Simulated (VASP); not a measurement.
# PbS: convergence with the plane-wave cutoff and smearing, part 2 of 4

Aim: find what the plane-wave cutoff and smearing change for PbS, and what they cost. The series runs use LDA. The start is a computed cell from the Materials Project.

VASP 6.6.1; LDA; plane waves and PAW (Pb_d, S).

Still holding for the runs below: Spin-orbit coupling is off here; with elements this heavy it splits and shifts levels by tenths of an eV or more.

So far. Step 5 (Plane-wave cutoff: ENCUT = 260): Against the run before the energy moves by -12.13 meV an atom and the pressure by +2.13 GPa, after 12 cycles in 16 s.

## Step 6: Plane-wave cutoff: ENCUT = 300

File INCAR:

```
SYSTEM = PbS
PREC = Accurate
ENCUT = 300
EDIFF = 1E-06
NELM = 100
ISMEAR = -1
SIGMA = 0.05
LREAL = .FALSE.
ALGO = Normal
GGA = CA
NBANDS = 49
LORBIT = 11
LWAVE = .FALSE.
LCHARG = .FALSE.
KPAR = 4
NCORE = 2
ISIF = 2
```

File POSCAR:

```
PbS
1.0
    8.4331939300      0.0000000000      0.0000000000
    0.0000000000      4.2305071600      0.0000000000
    0.0000000000      0.0000000000      5.9824948000
Pb S
4 4
Direct
    0.1237649400      0.7500000000      0.7500887600
    0.6237649400      0.7500000000      0.7499112400
    0.8762350600      0.2500000000      0.2499112400
    0.3762350600      0.2500000000      0.2500887600
    0.8747563400      0.2500000000      0.7509490300
    0.3747563400      0.2500000000      0.7490509700
    0.1252436600      0.7500000000      0.2490509700
    0.6252436600      0.7500000000      0.2509490300
```

File KPOINTS:

```
Automatic mesh
0
Gamma
3 5 4
0 0 0
```

Potentials, in the order of the species: Pb_d and S (PBE family, release 64).

Launch:

```console
$ mpirun -np 8 vasp_std
```

Output:

```text
[... set-up lines as in an earlier step ...]
 entering main loop
       N       E                     dE             d eps       ncg     rms          rms(c)
DAV:   1     0.760020468316E+03    0.76002E+03   -0.27128E+04  1772   0.119E+03
DAV:   2     0.521764263228E+02   -0.70784E+03   -0.68082E+03  1888   0.389E+02
DAV:   3    -0.374587430886E+02   -0.89635E+02   -0.86753E+02  2318   0.164E+02
DAV:   4    -0.416885701131E+02   -0.42298E+01   -0.41946E+01  2175   0.382E+01
[...]
DAV:  10    -0.400396016115E+02   -0.19492E-03   -0.12555E-03  2115   0.152E-01    0.376E-02
DAV:  11    -0.400396152115E+02   -0.13600E-04   -0.74368E-05  2520   0.508E-02    0.815E-03
DAV:  12    -0.400396154242E+02   -0.21271E-06   -0.30499E-06  1688   0.865E-03
   1 F= -.40039615E+02 E0= -.40038901E+02  d E =-.142943E-02
```

Elapsed: 16 s, on 8 MPI ranks of Intel Xeon Platinum 8488C (Sapphire Rapids), shared host; peak memory 1.3 GiB; 76 s of CPU time.

Parts of OUTCAR (step 6):

```text
  Total       -5.4861707     -5.6493174     -5.0152163      0.0000000     -0.0000000      0.0000000
  in kB      -41.1825319    -42.4072107    -37.6472622      0.0000000     -0.0000000      0.0000000
  external PRESSURE =     -40.4123349 kB  Pullay stress =       0.0000000 kB

 POSITION                                       TOTAL-FORCE (eV/Angst)
 -----------------------------------------------------------------------------------
      1.04373      3.17288      4.48740         0.009045      0.000000     -0.000056
      5.26033      3.17288      4.48634         0.009045      0.000000      0.000056
      7.38946      1.05763      1.49509        -0.009045      0.000000      0.000056
      3.17286      1.05763      1.49615        -0.009045      0.000000     -0.000056
      7.37699      1.05763      4.49255         0.003561      0.000000     -0.006343
      3.16039      1.05763      4.48119         0.003561      0.000000      0.006343
      1.05620      3.17288      1.48995        -0.003561     -0.000000      0.006343
      5.27280      3.17288      1.50130        -0.003561      0.000000     -0.006343
 -----------------------------------------------------------------------------------
    total drift:                                0.000000      0.000000     -0.000000

  FREE ENERGIE OF THE ION-ELECTRON SYSTEM (eV)
  ---------------------------------------------------
  free  energy   TOTEN  =       -40.0396154242 eV

  energy  without entropy=      -40.0381859937  energy(sigma->0) =      -40.03890071

[... 1 part as in an earlier step ...]

[... 2 further parts left out ...]
[key lines of the parts left out:]
E-fermi :   5.3618
```

Against the run before the energy moves by -3.59 meV an atom and the pressure by +0.07 GPa, after 12 cycles in 16 s.

## Step 7: Plane-wave cutoff: ENCUT = 340

INCAR: that of step 6 with these lines changed.

```diff
@@ -2,3 +2,3 @@
 PREC = Accurate
-ENCUT = 300
+ENCUT = 340
 EDIFF = 1E-06
```

POSCAR is that of step 6.

KPOINTS is that of step 6.

Launch:

```console
$ mpirun -np 8 vasp_std
```

Output:

```text
[... set-up lines as in an earlier step ...]
 entering main loop
       N       E                     dE             d eps       ncg     rms          rms(c)
DAV:   1     0.808518198570E+03    0.80852E+03   -0.28987E+04  1764   0.130E+03
DAV:   2     0.642238625802E+02   -0.74429E+03   -0.71825E+03  1868   0.410E+02
DAV:   3    -0.361681500954E+02   -0.10039E+03   -0.96599E+02  2298   0.179E+02
DAV:   4    -0.416364779908E+02   -0.54683E+01   -0.54186E+01  2191   0.435E+01
[...]
DAV:  10    -0.400382722006E+02   -0.20288E-03   -0.13262E-03  2195   0.163E-01    0.405E-02
DAV:  11    -0.400382898741E+02   -0.17674E-04   -0.87286E-05  2510   0.533E-02    0.109E-02
DAV:  12    -0.400382905227E+02   -0.64855E-06   -0.46189E-06  1751   0.840E-03
   1 F= -.40038291E+02 E0= -.40037575E+02  d E =-.143201E-02
```

The job ended after 18 s (8 MPI ranks; peak memory 1.4 GiB; 92 s of CPU time).

From OUTCAR (step 7):

```text
  Total       -5.2727426     -5.4355225     -4.8042210      0.0000000      0.0000000      0.0000000
  in kB      -39.5804112    -40.8023362    -36.0634031      0.0000000      0.0000000      0.0000000
  external PRESSURE =     -38.8153835 kB  Pullay stress =       0.0000000 kB

 POSITION                                       TOTAL-FORCE (eV/Angst)
 -----------------------------------------------------------------------------------
      1.04373      3.17288      4.48740         0.008562      0.000000      0.000000
      5.26033      3.17288      4.48634         0.008562     -0.000000     -0.000000
      7.38946      1.05763      1.49509        -0.008562      0.000000     -0.000000
      3.17286      1.05763      1.49615        -0.008562      0.000000      0.000000
      7.37699      1.05763      4.49255         0.003632      0.000000     -0.006446
      3.16039      1.05763      4.48119         0.003632     -0.000000      0.006446
      1.05620      3.17288      1.48995        -0.003632     -0.000000      0.006446
      5.27280      3.17288      1.50130        -0.003632     -0.000000     -0.006446
 -----------------------------------------------------------------------------------
    total drift:                                0.000000      0.000000     -0.000000

  FREE ENERGIE OF THE ION-ELECTRON SYSTEM (eV)
  ---------------------------------------------------
  free  energy   TOTEN  =       -40.0382905227 eV

  energy  without entropy=      -40.0368585130  energy(sigma->0) =      -40.03757452

[... 1 part as in an earlier step ...]

[... 2 further parts left out ...]
[key lines of the parts left out:]
E-fermi :   5.3619
```

Against the run before the energy moves by +0.17 meV an atom and the pressure by +0.16 GPa, after 12 cycles in 18 s.

## Step 8: Plane-wave cutoff: ENCUT = 410

INCAR: that of step 7 with these lines changed.

```diff
@@ -2,3 +2,3 @@
 PREC = Accurate
-ENCUT = 340
+ENCUT = 410
 EDIFF = 1E-06
```

POSCAR is that of step 7.

KPOINTS is that of step 7.

Launch:

```console
$ mpirun -np 8 vasp_std
```

Output:

```text
[... set-up lines as in an earlier step ...]
 entering main loop
       N       E                     dE             d eps       ncg     rms          rms(c)
DAV:   1     0.870585083600E+03    0.87059E+03   -0.31969E+04  1764   0.149E+03
DAV:   2     0.760892381351E+02   -0.79450E+03   -0.76448E+03  1856   0.437E+02
DAV:   3    -0.351430862969E+02   -0.11123E+03   -0.10668E+03  2329   0.192E+02
DAV:   4    -0.415863189550E+02   -0.64432E+01   -0.63678E+01  2198   0.479E+01
[...]
DAV:  11    -0.400367603750E+02   -0.16229E-04   -0.97370E-05  2454   0.513E-02    0.113E-02
DAV:  12    -0.400367614382E+02   -0.10632E-05   -0.74388E-06  1794   0.102E-02    0.926E-03
DAV:  13    -0.400367606666E+02    0.77159E-06   -0.28907E-06  1744   0.111E-02
   1 F= -.40036761E+02 E0= -.40036045E+02  d E =-.143227E-02
```

Elapsed: 25 s, on 8 MPI ranks; peak memory 1.5 GiB; 2.5 min of CPU time.

Parts of OUTCAR (step 8):

```text
  Total       -4.8299897     -4.9929893     -4.3556378      0.0000000      0.0000000      0.0000000
  in kB      -36.2568384    -37.4804132    -32.6960649      0.0000000      0.0000000      0.0000000
  external PRESSURE =     -35.4777722 kB  Pullay stress =       0.0000000 kB

 POSITION                                       TOTAL-FORCE (eV/Angst)
 -----------------------------------------------------------------------------------
      1.04373      3.17288      4.48740         0.008693     -0.000000     -0.000075
      5.26033      3.17288      4.48634         0.008693      0.000000      0.000075
      7.38946      1.05763      1.49509        -0.008693     -0.000000      0.000075
      3.17286      1.05763      1.49615        -0.008693      0.000000     -0.000075
      7.37699      1.05763      4.49255         0.003640     -0.000000     -0.006306
      3.16039      1.05763      4.48119         0.003640     -0.000000      0.006306
      1.05620      3.17288      1.48995        -0.003640     -0.000000      0.006306
      5.27280      3.17288      1.50130        -0.003640     -0.000000     -0.006306
 -----------------------------------------------------------------------------------
    total drift:                                0.000000     -0.000000     -0.000000

  FREE ENERGIE OF THE ION-ELECTRON SYSTEM (eV)
  ---------------------------------------------------
  free  energy   TOTEN  =       -40.0367606666 eV

  energy  without entropy=      -40.0353283946  energy(sigma->0) =      -40.03604453

[... 1 part as in an earlier step ...]

[... 2 further parts left out ...]
[key lines of the parts left out:]
E-fermi :   5.3618
```

Against the run before the energy moves by +0.19 meV an atom and the pressure by +0.33 GPa, after 13 cycles in 25 s.

## Step 9: Plane-wave cutoff: ENCUT = 520

INCAR: that of step 8 with these lines changed.

```diff
@@ -2,3 +2,3 @@
 PREC = Accurate
-ENCUT = 410
+ENCUT = 520
 EDIFF = 1E-06
```

POSCAR is that of step 8.

KPOINTS is that of step 8.

Launch:

```console
$ mpirun -np 8 vasp_std
```

Output:

```text
[... set-up lines as in an earlier step ...]
 entering main loop
       N       E                     dE             d eps       ncg     rms          rms(c)
DAV:   1     0.943476598698E+03    0.94348E+03   -0.36326E+04  1764   0.175E+03
DAV:   2     0.947905127410E+02   -0.84869E+03   -0.82381E+03  1780   0.478E+02
DAV:   3    -0.327647731782E+02   -0.12756E+03   -0.12075E+03  2341   0.208E+02
DAV:   4    -0.415430326317E+02   -0.87783E+01   -0.86721E+01  2230   0.529E+01
[...]
DAV:  11    -0.400387059675E+02   -0.18622E-04   -0.99575E-05  2344   0.509E-02    0.947E-03
DAV:  12    -0.400387067393E+02   -0.77171E-06   -0.13787E-05  1807   0.122E-02    0.771E-03
DAV:  13    -0.400387059031E+02    0.83616E-06   -0.30720E-06  1664   0.116E-02
   1 F= -.40038706E+02 E0= -.40037992E+02  d E =-.142852E-02
```

Run time: 30 s. Hardware: 8 MPI ranks; peak memory 1.8 GiB.

Parts of OUTCAR (step 9):

```text
  Total       -4.8905638     -5.0524133     -4.4177613      0.0000000      0.0000000      0.0000000
  in kB      -36.7115449    -37.9264858    -33.1624020      0.0000000      0.0000000      0.0000000
  external PRESSURE =     -35.9334776 kB  Pullay stress =       0.0000000 kB

 POSITION                                       TOTAL-FORCE (eV/Angst)
 -----------------------------------------------------------------------------------
      1.04373      3.17288      4.48740         0.008386     -0.000000      0.000003
      5.26033      3.17288      4.48634         0.008386     -0.000000     -0.000003
      7.38946      1.05763      1.49509        -0.008386     -0.000000     -0.000003
      3.17286      1.05763      1.49615        -0.008386      0.000000      0.000003
      7.37699      1.05763      4.49255         0.003643     -0.000000     -0.006301
      3.16039      1.05763      4.48119         0.003643      0.000000      0.006301
      1.05620      3.17288      1.48995        -0.003643      0.000000      0.006301
      5.27280      3.17288      1.50130        -0.003643      0.000000     -0.006301
 -----------------------------------------------------------------------------------
    total drift:                                0.000000      0.000000     -0.000000

  FREE ENERGIE OF THE ION-ELECTRON SYSTEM (eV)
  ---------------------------------------------------
  free  energy   TOTEN  =       -40.0387059031 eV

  energy  without entropy=      -40.0372773795  energy(sigma->0) =      -40.03799164

[... 1 part as in an earlier step ...]

[... 2 further parts left out ...]
[key lines of the parts left out:]
E-fermi :   5.3615
```

Against the run before the energy moves by -0.24 meV an atom and the pressure by -0.05 GPa, after 13 cycles in 30 s.

## Step 10: The plane-wave cutoff series as a table

This step: convergence of LDA results with the cutoff; plane waves and PAW (VASP 6.6.1).

No new run; the numbers come from the runs before.

Differences are taken from the run with ENCUT = 520. Results of the series, by row:

| setting | status | energy less the reference (meV/atom) | pressure (GPa) | largest force difference (meV/Å) | gap (eV) | SCF cycles | wall time (s) |
| --- | --- | --- | --- | --- | --- | --- | --- |
| ENCUT = 160 | converged | 1461 | -123 | 10.39 | 0.2919 | 13 | 11.2 |
| ENCUT = 190 | converged | 132.3 | -30.03 | 5.607 | 0.2855 | 13 | 13.8 |
| ENCUT = 230 | converged | 15.61 | -6.242 | 1.159 | 0.2782 | 12 | 14.8 |
| ENCUT = 260 | converged | 3.478 | -4.111 | 0.597 | 0.2814 | 12 | 15.8 |
| ENCUT = 300 | converged | -0.1136 | -4.041 | 0.659 | 0.2842 | 12 | 15.8 |
| ENCUT = 340 | converged | 0.05214 | -3.882 | 0.176 | 0.284 | 12 | 18 |
| ENCUT = 410 | converged | 0.2434 | -3.548 | 0.307 | 0.2839 | 13 | 25 |
| ENCUT = 520 | converged | 0 | -3.593 | 0 | 0.2843 | 13 | 30 |

## Step 11: Smearing: ISMEAR = -1, SIGMA = 0.01

This step: LDA; plane waves and PAW (Pb_d, S) (VASP 6.6.1).

With a gap, smearing should do nothing until its tail reaches across the gap.

INCAR: that of step 9 with these lines changed.

```diff
@@ -2,3 +2,3 @@
 PREC = Accurate
-ENCUT = 520
+ENCUT = 400
 EDIFF = 1E-06
@@ -6,3 +6,3 @@
 ISMEAR = -1
-SIGMA = 0.05
+SIGMA = 0.01
 LREAL = .FALSE.
```

POSCAR is that of step 9.

KPOINTS is that of step 9.

Launch:

```console
$ mpirun -np 8 vasp_std
```

Output:

```text
[... set-up lines as in an earlier step ...]
 entering main loop
       N       E                     dE             d eps       ncg     rms          rms(c)
DAV:   1     0.859531862010E+03    0.85953E+03   -0.31475E+04  1764   0.146E+03
DAV:   2     0.775478635716E+02   -0.78198E+03   -0.75633E+03  1823   0.433E+02
DAV:   3    -0.348570280955E+02   -0.11240E+03   -0.10716E+03  2336   0.192E+02
DAV:   4    -0.416066761677E+02   -0.67496E+01   -0.66551E+01  2215   0.479E+01
DAV:   5    -0.418706486405E+02   -0.26397E+00   -0.26365E+00  2253   0.867E+00    0.796E+00
DAV:   6    -0.400348730837E+02    0.18358E+01   -0.47234E+00  2363   0.124E+01    0.474E+00
DAV:   7    -0.400483348576E+02   -0.13462E-01   -0.86303E-01  2534   0.339E+00    0.249E+00
DAV:   8    -0.400401530080E+02    0.81818E-02   -0.84264E-02  2298   0.190E+00    0.288E-01
DAV:   9    -0.400362446338E+02    0.39084E-02   -0.16188E-02  2415   0.774E-01    0.114E-01
DAV:  10    -0.400364529240E+02   -0.20829E-03   -0.13765E-03  2168   0.172E-01    0.378E-02
DAV:  11    -0.400364711054E+02   -0.18181E-04   -0.94375E-05  2534   0.532E-02    0.108E-02
DAV:  12    -0.400364718688E+02   -0.76336E-06   -0.62055E-06  1749   0.881E-03
   1 F= -.40036472E+02 E0= -.40036472E+02  d E =-.143824E-07
```

Wall time 23 s (8 MPI ranks); peak memory 1.5 GiB; 2.1 min of CPU time.

OUTCAR, selected parts (step 11):

```text
   ENCUT  =  400.0 eV  29.40 Ry    5.42 a.u.  13.75  6.90  9.76*2*pi/ulx,y,z

   NELECT =      80.0000    total number of electrons

 E-fermi :   5.3622

 k-point     1 :       0.0000    0.0000    0.0000
  band No.  band energies     occupation
    ...
     36       3.2043      2.00000
     37       3.4514      2.00000
     38       3.4662      2.00000
     39       4.4390      2.00000
     40       4.4642      2.00000
     41       6.5619      0.00000
     42       6.5702      0.00000
     43       7.5794      0.00000
     44       7.5824      0.00000
     45       9.0864      0.00000
    ...

  Total       -4.8365091     -5.0024666     -4.3638122      0.0000000      0.0000000      0.0000000
  in kB      -36.3057772    -37.5515549    -32.7574268      0.0000000      0.0000000      0.0000000
  external PRESSURE =     -35.5382530 kB  Pullay stress =       0.0000000 kB

 POSITION                                       TOTAL-FORCE (eV/Angst)
 -----------------------------------------------------------------------------------
      1.04373      3.17288      4.48740         0.008611     -0.000000     -0.000015
      5.26033      3.17288      4.48634         0.008611      0.000000      0.000015
      7.38946      1.05763      1.49509        -0.008611      0.000000      0.000015
      3.17286      1.05763      1.49615        -0.008611      0.000000     -0.000015
      7.37699      1.05763      4.49255         0.003527      0.000000     -0.006302
      3.16039      1.05763      4.48119         0.003527      0.000000      0.006302
      1.05620      3.17288      1.48995        -0.003527     -0.000000      0.006302
      5.27280      3.17288      1.50130        -0.003527      0.000000     -0.006302
 -----------------------------------------------------------------------------------
    total drift:                                0.000000     -0.000000     -0.000000

  FREE ENERGIE OF THE ION-ELECTRON SYSTEM (eV)
  ---------------------------------------------------
  free  energy   TOTEN  =       -40.0364718688 eV

  energy  without entropy=      -40.0364718544  energy(sigma->0) =      -40.03647186

[... 6 parts as in an earlier step ...]

[... 10 further parts left out ...]
```

Numbers from this step:

- SCF cycles: 12
- pressure: -3.554 GPa
- gap on the k-mesh: 0.2831 eV
- least direct gap on the k-mesh: 0.2831 eV

The series starts at -5.0046 eV an atom and -3.55 GPa, after 12 cycles in 23 s. The entropy term T·S comes to 0.00 meV an atom in size.

## Step 12: Smearing: ISMEAR = -1, SIGMA = 0.05

INCAR: that of step 11 with these lines changed.

```diff
@@ -6,3 +6,3 @@
 ISMEAR = -1
-SIGMA = 0.01
+SIGMA = 0.05
 LREAL = .FALSE.
```

POSCAR is that of step 11.

KPOINTS is that of step 11.

Launch:

```console
$ mpirun -np 8 vasp_std
```

Output:

```text
[... set-up lines as in an earlier step ...]
 entering main loop
       N       E                     dE             d eps       ncg     rms          rms(c)
DAV:   1     0.859523703443E+03    0.85952E+03   -0.31475E+04  1764   0.146E+03
DAV:   2     0.775345937860E+02   -0.78199E+03   -0.75623E+03  1823   0.433E+02
DAV:   3    -0.348579469135E+02   -0.11239E+03   -0.10719E+03  2336   0.192E+02
DAV:   4    -0.416066791905E+02   -0.67487E+01   -0.66583E+01  2215   0.479E+01
[...]
DAV:  10    -0.400368328625E+02   -0.20783E-03   -0.13868E-03  2184   0.177E-01    0.381E-02
DAV:  11    -0.400368516294E+02   -0.18767E-04   -0.95685E-05  2494   0.522E-02    0.110E-02
DAV:  12    -0.400368524816E+02   -0.85223E-06   -0.78587E-06  1749   0.960E-03
   1 F= -.40036852E+02 E0= -.40036135E+02  d E =-.143538E-02
```

It took 23 s on 8 MPI ranks; peak memory 1.5 GiB; 2.2 min of CPU time.

Parts of OUTCAR (step 12):

```text
  Total       -4.8506547     -5.0124408     -4.3759296      0.0000000      0.0000000      0.0000000
  in kB      -36.4119626    -37.6264275    -32.8483879      0.0000000      0.0000000      0.0000000
  external PRESSURE =     -35.6289260 kB  Pullay stress =       0.0000000 kB

 POSITION                                       TOTAL-FORCE (eV/Angst)
 -----------------------------------------------------------------------------------
      1.04373      3.17288      4.48740         0.008741     -0.000000     -0.000023
      5.26033      3.17288      4.48634         0.008741      0.000000      0.000023
      7.38946      1.05763      1.49509        -0.008741     -0.000000      0.000023
      3.17286      1.05763      1.49615        -0.008741      0.000000     -0.000023
      7.37699      1.05763      4.49255         0.003611     -0.000000     -0.006312
      3.16039      1.05763      4.48119         0.003611      0.000000      0.006312
      1.05620      3.17288      1.48995        -0.003611     -0.000000      0.006312
      5.27280      3.17288      1.50130        -0.003611      0.000000     -0.006312
 -----------------------------------------------------------------------------------
    total drift:                                0.000000     -0.000000     -0.000000

  FREE ENERGIE OF THE ION-ELECTRON SYSTEM (eV)
  ---------------------------------------------------
  free  energy   TOTEN  =       -40.0368524816 eV

  energy  without entropy=      -40.0354171042  energy(sigma->0) =      -40.03613479

[... 2 parts as in an earlier step ...]

[... 1 further part left out ...]
[key lines of the parts left out:]
E-fermi :   5.3619
```

Against the run before the energy at zero width moves by +0.04 meV an atom and the pressure by -0.01 GPa, after 12 cycles in 23 s. The entropy term T·S comes to 0.18 meV an atom in size.

[end of part 2 of 4]

[Lines on the potential files, build, host, timing and source positions are cut from VASP's logs without a mark.]

[Logs are printed without paths, hosts, clocks, repeated set-up lines and the standing remarks that a program may print on its own settings, such as how far it seeks lower states.]

[Hosts, paths, dates, database ids (printed as entryN), source tags and the programs' standing remarks are cut or masked in the printed files.]

[A measured line is paired with the nearest computed mode of its activity, which favours agreement.]

[In band tables of VASP the shares of atoms and orbitals are scaled to a sum of 1 inside the atoms' spheres.]
